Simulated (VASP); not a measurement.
# InAg3 (Pm-3m) in VASP: a series of runs

InAg3 is run at these levels: r2SCAN; tasks: single point.

Everything below comes from runs of VASP 6.6.1. Logs are shortened: lines on timing, memory, paths and dates and some standing lists are left out, and cuts for length are marked.

## 1. The cell of the first run

The structure is cubic, space group Pm-3m (No. 221). Conventional cell: a = 4.132 Å, b = 4.132 Å, c = 4.132 Å, α = 90.00°, β = 90.00°, γ = 90.00°. Within 3.8 Å of In (site symmetry m-3m) lie 12 Ag at 2.92 Å. Ag (site symmetry 4/mmm) has 4 In at 2.92 Å and 8 Ag at 2.92 Å within 3.8 Å.

## 2. Single point, r2SCAN

Contents of POSCAR:

```
InAg3
1.0
    4.1315196264      0.0000000000      0.0000000000
    0.0000000000      4.1315196264      0.0000000000
    0.0000000000      0.0000000000      4.1315196264
In Ag
1 3
Direct
    0.0000000000      0.0000000000      0.0000000000
    0.0000000000      0.5000000000      0.5000000000
    0.5000000000      0.0000000000      0.5000000000
    0.5000000000      0.5000000000      0.0000000000
```

Contents of INCAR.step1:

```
SYSTEM = InAg3
PREC = Accurate ; ENCUT = 520
ISMEAR = 0 ; SIGMA = 0.1
LREAL = .FALSE. ; LASPH = .TRUE.
NELM = 80 ; NBANDS = 31
GGA = PE ; ALGO = Normal
EDIFF = 1E-4 ; LWAVE = .TRUE.
LCHARG = .FALSE.
```

Contents of INCAR.step2:

```
SYSTEM = InAg3
PREC = Accurate ; ENCUT = 520
EDIFF = 1E-6 ; ISMEAR = 0
SIGMA = 0.1 ; LREAL = .FALSE.
LASPH = .TRUE. ; NELM = 80
ALGO = Normal ; ISIF = 2
LWAVE = .FALSE. ; LCHARG = .FALSE.
METAGGA = R2SCAN ; LMIXTAU = .TRUE.
NBANDS = 31 ; ISTART = 1
```

Contents of KPOINTS:

```
regular mesh
0
G
  10 10 10
  0 0 0
```

Potentials or basis: VASP PAW PBE potentials, release 64 (In_d, Ag).

Launch:

```bash
$ cat potpaw_PBE.64/In_d/POTCAR potpaw_PBE.64/Ag/POTCAR > POTCAR
$ cp INCAR.step1 INCAR
$ mpirun -np 1 vasp_std > vasp.out
$ cp INCAR.step2 INCAR
$ mpirun -np 1 vasp_std > vasp.out
```

OUTCAR:

```text
SYSTEM = InAg3
   PREC = Accurate
   ENCUT = 520
   EDIFF = 1E-6
   ISMEAR = 0
   LREAL = .FALSE.
   LASPH = .TRUE.
   NELM = 80
   ISIF = 2
   METAGGA = R2SCAN
   ISTART = 1

 ion  position               nearest neighbor table
   1  0.000  0.000  0.000-   2 2.92   3 2.92   4 2.92   2 2.92   3 2.92   2 2.92   4 2.92   2 2.92
                             3 2.92   4 2.92   3 2.92   4 2.92
   2  0.000  0.500  0.500-   1 2.92   3 2.92   4 2.92   1 2.92   4 2.92   1 2.92   3 2.92   1 2.92
                             3 2.92   4 2.92   4 2.92   3 2.92
   3  0.500  0.000  0.500-   1 2.92   2 2.92   4 2.92   1 2.92   4 2.92   2 2.92   4 2.92   4 2.92
                             1 2.92   2 2.92   1 2.92   2 2.92
   4  0.500  0.500  0.000-   1 2.92   2 2.92   3 2.92   2 2.92   3 2.92   1 2.92   3 2.92   3 2.92
                             1 2.92   2 2.92   2 2.92   1 2.92

  LATTYP: Found a simple cubic cell.
 ALAT       =     4.1315196264

  Lattice vectors:

 A1 = (   4.1315196264,   0.0000000000,   0.0000000000)
 A2 = (   0.0000000000,   4.1315196264,   0.0000000000)
 A3 = (   0.0000000000,   0.0000000000,   4.1315196264)

Analysis of symmetry for initial positions (statically):
=====================================================================
 Subroutine PRICEL returns:
 Original cell was already a primitive cell.

 Routine SETGRP: Setting up the symmetry group for a
 simple cubic supercell.

 Subroutine GETGRP returns: Found 48 space group operations
 (whereof 48 operations were pure point group operations)
 out of a pool of 48 trial point group operations.

The static configuration has the point symmetry O_h .

Analysis of symmetry for dynamics (positions and initial velocities):
=====================================================================
 Subroutine PRICEL returns:
 Original cell was already a primitive cell.

 Routine SETGRP: Setting up the symmetry group for a
 simple cubic supercell.

 Subroutine GETGRP returns: Found 48 space group operations
 (whereof 48 operations were pure point group operations)
 out of a pool of 48 trial point group operations.

The dynamic configuration has the point symmetry O_h .

 Subroutine INISYM returns: Found 48 space group operations
 (whereof 48 operations are pure point group operations),
 and found     1 'primitive' translations

----------------------------------------------------------------------------------------

                                     Primitive cell

  volume of cell :      70.5228

  direct lattice vectors                    reciprocal lattice vectors
     4.131519626  0.000000000  0.000000000     0.242041692  0.000000000  0.000000000
     0.000000000  4.131519626  0.000000000     0.000000000  0.242041692  0.000000000
     0.000000000  0.000000000  4.131519626     0.000000000  0.000000000  0.242041692

  length of vectors
     4.131519626  4.131519626  4.131519626     0.242041692  0.242041692  0.242041692

  position of ions in fractional coordinates (direct lattice)
     0.000000000  0.000000000  0.000000000
     0.000000000  0.500000000  0.500000000
     0.500000000  0.000000000  0.500000000
     0.500000000  0.500000000  0.000000000

  ion indices of the primitive-cell ions
   primitive index   ion index
                 1           1
                 2           2
                 3           3
                 4           4

----------------------------------------------------------------------------------------

 KPOINTS: regular mesh

Automatic generation of k-mesh.
 Grid dimensions read from file:
 generate k-points for:   10   10   10

 Generating k-lattice:

  Cartesian coordinates                     Fractional coordinates (reciprocal lattice)
     0.024204169  0.000000000  0.000000000     0.100000000  0.000000000  0.000000000
     0.000000000  0.024204169  0.000000000     0.000000000  0.100000000  0.000000000
     0.000000000  0.000000000  0.024204169     0.000000000  0.000000000  0.100000000

  Length of vectors
     0.024204169  0.024204169  0.024204169

  Shift w.r.t. Gamma in fractional coordinates (k-lattice)
     0.000000000  0.000000000  0.000000000

 Subroutine IBZKPT returns following result:
 ===========================================

 Found     56 irreducible k-points:

 Following reciprocal coordinates:
            Coordinates               Weight
  0.000000  0.000000  0.000000      1.000000
  0.100000  0.000000  0.000000      6.000000
  0.200000  0.000000  0.000000      6.000000
  0.300000  0.000000  0.000000      6.000000
  0.400000  0.000000  0.000000      6.000000
  0.500000  0.000000  0.000000      3.000000
[... 16 lines left out ...]
  0.200000  0.100000  0.100000     24.000000
  0.300000  0.100000  0.100000     24.000000
 [... further k-points ...]
   k-points           NKPTS =     56   k-points in BZ     NKDIM =     56   number of bands    NBANDS=     31
   number of dos      NEDOS =    301   number of ions     NIONS =      4
   total plane-waves  NPLWV =  32768
   dimension x,y,z NGX =    32 NGY =   32 NGZ =   32
   dimension x,y,z NGXF=    64 NGYF=   64 NGZF=   64
   ions per type =               1   3
   NGX,Y,Z   is equivalent  to a cutoff of  12.88, 12.88, 12.88 a.u.
   NGXF,Y,Z  is equivalent  to a cutoff of  25.75, 25.75, 25.75 a.u.
 SYSTEM =  InAg3
   PREC   = accura    normal or accurate (medium, high low for compatibility)
   ISTART =      1    job   : 0-new  1-cont  2-samecut
   ICHARG =      0    charge: 1-file 2-atom 10-const
   ISPIN  =      1    spin polarized calculation?
   LNONCOLLINEAR =      F non collinear calculations
   LSORBIT =      F    spin-orbit coupling
   LASPH  =      T    aspherical Exc in radial PAW
   ENCUT  =  520.0 eV  38.22 Ry    6.18 a.u.   7.68  7.68  7.68*2*pi/ulx,y,z
   NELM   =     80;   NELMIN=  2; NELMDL=  0     # of ELM steps
   EDIFF  = 0.1E-05   stopping-criterion for ELM
   LREAL  =      F    real-space projection
[... 7 lines left out ...]
   TEBEG  =    0.0;   TEEND  =   0.0 temperature during run
   PSTRESS=    0.0 pullay stress
   NELECT =      46.0000    total number of electrons
   NUPDOWN=      -1.0000    fix difference up-down
   EMIN   =  10.00;   EMAX   =-10.00  energy-range for DOS
   EFERMI =   0.00;   METHOD = LEGACY
   ISMEAR =     0;   SIGMA  =   0.10  broadening in eV -4-tet -1-fermi 0-gaus
   EFERMI_NEDOS =   21; number of points for ismear=-14 and -15
   IALGO  =     38    algorithm
   IMIX   =      4    mixing-type and parameters
     AMIX     =   0.40;   BMIX     =  1.00
     AMIX_MAG =   1.60;   BMIX_MAG =  1.00
  volume/ion in A,a.u.               =      17.63       118.98
  Fermi-wavevector in a.u.,A,eV,Ry     =   1.419769  2.682974 27.425854  2.015743
  Thomas-Fermi vector in A             =   2.540755
   LORBIT       =      0    0 simple, 1 ext, 2 COOP (PROOUT), +10 PAW based schemes
   METAGGA = R2SCAN    functional components
   LHFCALC =     F    Hartree Fock is set to
   AEXX    =    0.0000 exact exchange contribution
   IVDW    =     0    specifies the selected vdW correction
   LEPSILON=     F    determine dielectric tensor
   LRPA    =     F    only Hartree local field effects (RPA)
 non-spin polarized calculation
 Gauss-broadening in eV      SIGMA  =   0.10
  energy-cutoff  :      520.00
  volume of cell :       70.52
 maximum number of plane-waves:      1935
 NGX is ok and might be reduce to    32
   NGX = 15   NGY = 15   NGZ = 15

 number of electron      45.9999991 magnetization

 Free energy of the ion-electron system (eV)
  ---------------------------------------------------
  ext. energy  EPLUGINS =         0.00000000
  ---------------------------------------------------
  free energy    TOTEN  =       -86.78342448 eV

  energy without entropy =      -86.77955457  energy(sigma->0) =      -86.78148953

 E-fermi :   9.5041     XC(G=0): -12.9912

 val. band max:        9.4971103468   @ k =   0.2000   0.1000   0.1000
 cond. band min:       9.5384607162   @ k =   0.5000   0.3000   0.3000
 fundamental gap:      0.0413503693
 Fermi energy:         9.5041491231

 k-point     1 :       0.0000    0.0000    0.0000
  band No.  band energies     occupation
      1      -5.9980      2.00000
      2      -5.9980      2.00000
      3      -5.9625      2.00000
      4      -5.9625      2.00000
      5      -5.9625      2.00000
      6      -0.3923      2.00000
[... 23 lines left out ...]
     30      18.1308      0.00000
     31      19.3479      0.00000

 k-point     2 :       0.1000    0.0000    0.0000
  band No.  band energies     occupation
      1      -5.9954      2.00000
      2      -5.9895      2.00000
      3      -5.9617      2.00000
      4      -5.9604      2.00000
      5      -5.9604      2.00000
      6      -0.2924      2.00000
[... 23 lines left out ...]
     30      17.9764      0.00000
     31      18.9111      0.00000

 k-point     3 :       0.2000    0.0000    0.0000
  band No.  band energies     occupation
      1      -5.9885      2.00000
      2      -5.9672      2.00000
      3      -5.9597      2.00000
      4      -5.9548      2.00000
      5      -5.9548      2.00000
      6       0.0022      2.00000
[... 23 lines left out ...]
     30      17.4683      0.00000
     31      17.9863      0.00000

 k-point     4 :       0.3000    0.0000    0.0000
  band No.  band energies     occupation
      1      -5.9799      2.00000
      2      -5.9572      2.00000
      3      -5.9478      2.00000
      4      -5.9478      2.00000
      5      -5.9395      2.00000
      6       0.4720      2.00000
[... 635 lines left out ...]
     30      17.4705      0.00000
     31      19.0591      0.00000

 k-point    23 :       0.2000    0.1000    0.1000
  band No.  band energies     occupation
      1      -5.9779      2.00000
      2      -5.9639      2.00000
      3      -5.9548      2.00000
      4      -5.9529      2.00000
      5      -5.9520      2.00000
      6       0.1902      2.00000
[... 23 lines left out ...]
     30      17.8336      0.00000
     31      19.0054      0.00000

 k-point    24 :       0.3000    0.1000    0.1000
  band No.  band energies     occupation
      1      -5.9708      2.00000
      2      -5.9557      2.00000
      3      -5.9498      2.00000
      4      -5.9480      2.00000
      5      -5.9315      2.00000
      6       0.6426      2.00000
[... 23 lines left out ...]
     30      18.5072      0.00000
     31      18.5849      0.00000

 [... further k-points ...]

------------------------ aborting loop because EDIFF is reached ----------------------------------------

  FORCE on cell =-STRESS in cart. coord.  units (eV):
  Direction    XX          YY          ZZ          XY          YZ          ZX
  --------------------------------------------------------------------------------------
  -------------------------------------------------------------------------------------
  Total        1.8371367      1.8371367      1.8371367     -0.0000000     -0.0000000     -0.0000000
  in kB       41.7371306     41.7371306     41.7371306     -0.0000000     -0.0000000     -0.0000000
  external PRESSURE =      41.7371306 kB  Pullay stress =       0.0000000 kB

 VOLUME and BASIS-vectors are now :
 -----------------------------------------------------------------------------
  energy-cutoff  :      520.00
  volume of cell :       70.52
      direct lattice vectors                 reciprocal lattice vectors
     4.131519626  0.000000000  0.000000000     0.242041692  0.000000000  0.000000000
     0.000000000  4.131519626  0.000000000     0.000000000  0.242041692  0.000000000
     0.000000000  0.000000000  4.131519626     0.000000000  0.000000000  0.242041692

 POSITION                                       TOTAL-FORCE (eV/Angst)
 -----------------------------------------------------------------------------------
      0.00000      0.00000      0.00000         0.000000      0.000000      0.000000
      0.00000      2.06576      2.06576         0.000000      0.000000      0.000000
      2.06576      0.00000      2.06576         0.000000      0.000000      0.000000
      2.06576      2.06576      0.00000         0.000000      0.000000      0.000000
 -----------------------------------------------------------------------------------
    total drift:                                0.000000     -0.000000     -0.000000

  FREE ENERGIE OF THE ION-ELECTRON SYSTEM (eV)
  ---------------------------------------------------
  free  energy   TOTEN  =       -86.7834244816 eV

  energy  without entropy=      -86.7795545731  energy(sigma->0) =      -86.78148953
```

Wall time 96 s (1 thread of Intel Xeon 6975P-C (Granite Rapids), shared host); peak memory 0.25 GiB.

What came out:

```yaml
Free_energy: -86.7834 eV
Pressure: 4.2 GPa
Band_gap_on_the_k_mesh: zero (bands 23 and 24 overlap by 5.35 eV)
```

Caveat: the cell stands under pressure; the PAW data sets were made with another functional, which shifts forces and pressure a little; spin-orbit coupling is left out, which moves the levels of the heavy elements.

## 3. Single point, r2SCAN

This run uses another cell than the first one, of 18.14 Å³/atom.

Contents of POSCAR:

```
InAg3
1.0
    4.1710725120      0.0000000000      0.0000000000
    0.0000000000      4.1710725120      0.0000000000
    0.0000000000      0.0000000000      4.1710725120
In Ag
1 3
Direct
    0.0000000000      0.0000000000      0.0000000000
    0.0000000000      0.5000000000      0.5000000000
    0.5000000000      0.0000000000      0.5000000000
    0.5000000000      0.5000000000      0.0000000000
```

Contents of INCAR.step1:

```
SYSTEM = InAg3
ALGO     = Normal         ! electronic algorithm
EDIFF    = 1E-4           ! SCF threshold, eV
ENCUT    = 520            ! plane-wave cutoff, eV
GGA      = PE             ! functional
ISMEAR   = 0              ! smearing method
LASPH    = .True.         ! aspherical terms in the spheres
LCHARG   = .False.        ! write CHGCAR
LREAL    = .False.        ! projectors in reciprocal space
LWAVE    = .True.         ! write WAVECAR
NBANDS   = 31             ! bands
NELM     = 80             ! most SCF steps
PREC     = Accurate       ! precision mode
SIGMA    = 0.1            ! smearing width, eV
```

Contents of INCAR.step2:

```
SYSTEM = InAg3
ALGO     = Normal         ! electronic algorithm
EDIFF    = 1E-6           ! SCF threshold, eV
ENCUT    = 520            ! plane-wave cutoff, eV
ISIF     = 2              ! what is computed and relaxed
ISMEAR   = 0              ! smearing method
ISTART   = 1            
LASPH    = .True.         ! aspherical terms in the spheres
LCHARG   = .False.        ! write CHGCAR
LMIXTAU  = .True.       
LREAL    = .False.        ! projectors in reciprocal space
LWAVE    = .False.        ! write WAVECAR
METAGGA  = R2SCAN         ! meta-GGA
NBANDS   = 31             ! bands
NELM     = 80             ! most SCF steps
PREC     = Accurate       ! precision mode
SIGMA    = 0.1            ! smearing width, eV
```

Contents of KPOINTS:

```
k-points
0
Gamma
  10 10 10
  0 0 0
```

Potentials or basis: VASP PAW PBE potentials, release 64 (In_d, Ag).

Launch:

```bash
$ cat potpaw_PBE.64/In_d/POTCAR potpaw_PBE.64/Ag/POTCAR > POTCAR
$ cp INCAR.step1 INCAR
$ mpirun -np 1 vasp_std > vasp.out
$ cp INCAR.step2 INCAR
$ mpirun -np 1 vasp_std > vasp.out
```

Wall time 1.8 min (1 thread of Intel Xeon 6975P-C (Granite Rapids), shared host); peak memory 0.26 GiB.

Results (log left out):

```
Free energy            : -86.8175 eV
Pressure               : 1.1 GPa
Band gap on the k mesh : zero (bands 23 and 24 overlap by 5.25 eV)
```

Levels at points of the mesh, in eV from the Fermi level:
```tsv
k point	band 20	band 21	band 22	band 23	band 24	band 25	band 26	band 27
(0.00, 0.00, 0.00)	-3.62	-3.62	-0.26	-0.26	-0.26	3.16	4.85	4.85
(0.50, 0.00, 0.00)	-4.61	-4.22	-3.62	3.27	3.27	3.63	4.45	4.45
(0.50, 0.50, 0.00)	-4.52	-3.35	-2.58	-1.89	-1.89	5.62	5.87	7.15
(0.50, 0.50, 0.50)	-3.84	-2.40	-2.40	-2.40	-0.72	-0.51	1.95	1.95
```

Caveat: the PAW data sets were made with another functional, which shifts forces and pressure a little; spin-orbit coupling is left out, which moves the levels of the heavy elements.

## 4. Single point, r2SCAN

This run uses another cell than the first one, of 18.55 Å³/atom.

Contents of POSCAR:

```
InAg3
1.0
    4.2021011501      0.0000000000      0.0000000000
    0.0000000000      4.2021011501      0.0000000000
    0.0000000000      0.0000000000      4.2021011501
In Ag
1 3
Direct
    0.0000000000      0.0000000000      0.0000000000
    0.0000000000      0.5000000000      0.5000000000
    0.5000000000      0.0000000000      0.5000000000
    0.5000000000      0.5000000000      0.0000000000
```

Contents of INCAR.step1:

```
SYSTEM = InAg3
PREC = Accurate ; ENCUT = 520
ISMEAR = 0 ; SIGMA = 0.1
LREAL = .False. ; LASPH = .True.
NELM = 100 ; NBANDS = 31
GGA = PE ; ALGO = Normal
EDIFF = 1E-4 ; LWAVE = .True.
LCHARG = .False.
```

Contents of INCAR.step2:

```
SYSTEM = InAg3
PREC = Accurate ; ENCUT = 520
EDIFF = 1E-6 ; ISMEAR = 0
SIGMA = 0.1 ; LREAL = .False.
LASPH = .True. ; NELM = 100
ALGO = Normal ; ISIF = 2
LWAVE = .False. ; LCHARG = .True.
METAGGA = R2SCAN ; LMIXTAU = .True.
LELF = .True. ; LVHAR = .True.
NBANDS = 31 ; ISTART = 1
```

Contents of KPOINTS:

```
regular mesh
0
Gamma
  10 10 10
  0 0 0
```

Launch:

```bash
$ cat potpaw_PBE.64/In_d/POTCAR potpaw_PBE.64/Ag/POTCAR > POTCAR
$ cp INCAR.step1 INCAR
$ mpirun -np 1 vasp_std > vasp.out
$ cp INCAR.step2 INCAR
$ mpirun -np 1 vasp_std > vasp.out
```

Run time: 1.8 min. Hardware: 1 thread of Intel Xeon 6975P-C (Granite Rapids), shared host; peak memory 0.26 GiB.

It converged, with:

```
Free energy            : -86.8190 eV
Pressure               : -0.9 GPa
Band gap on the k mesh : zero (bands 23 and 24 overlap by 5.17 eV)
```

Levels at points of the mesh, in eV from the Fermi level:
```tsv
k point	band 20	band 21	band 22	band 23	band 24	band 25	band 26	band 27
(0.00, 0.00, 0.00)	-3.60	-3.60	-0.21	-0.21	-0.21	3.01	4.73	4.73
(0.50, 0.00, 0.00)	-4.55	-4.18	-3.60	3.21	3.21	3.50	4.41	4.41
(0.50, 0.50, 0.00)	-4.47	-3.33	-2.53	-1.89	-1.89	5.50	5.77	7.05
(0.50, 0.50, 0.50)	-3.81	-2.31	-2.31	-2.31	-0.65	-0.61	1.87	1.87
```

Caveat: the PAW data sets were made with another functional, which shifts forces and pressure a little; spin-orbit coupling is left out, which moves the levels of the heavy elements.

## 5. The runs side by side

| cell | gap on the mesh (eV) | pressure (GPa) |
| --- | --- | --- |
| a = 4.132 Å, 4 atoms | none | 4.2 |
| a = 4.171 Å, 4 atoms | none | 1.1 |
| a = 4.202 Å, 4 atoms | none | -0.9 |

Alike in all rows: task single point; level r2SCAN; potentials or basis VASP PAW PBE potentials, release 64 (In_d, Ag); no spin polarisation; k mesh 10 × 10 × 10; cutoff (eV) 520; smearing gaussian 0.1 eV.

Caveats: the PAW data sets were made with another functional, which shifts forces and pressure a little; spin-orbit coupling is left out, which moves the levels of the heavy elements; the cell stands under pressure (at least some runs).

Total energies depend on the potentials used, so only differences within one code and one set of settings carry meaning.

The gap in the log of VASP goes by the Fermi energy; the results here count the filled bands.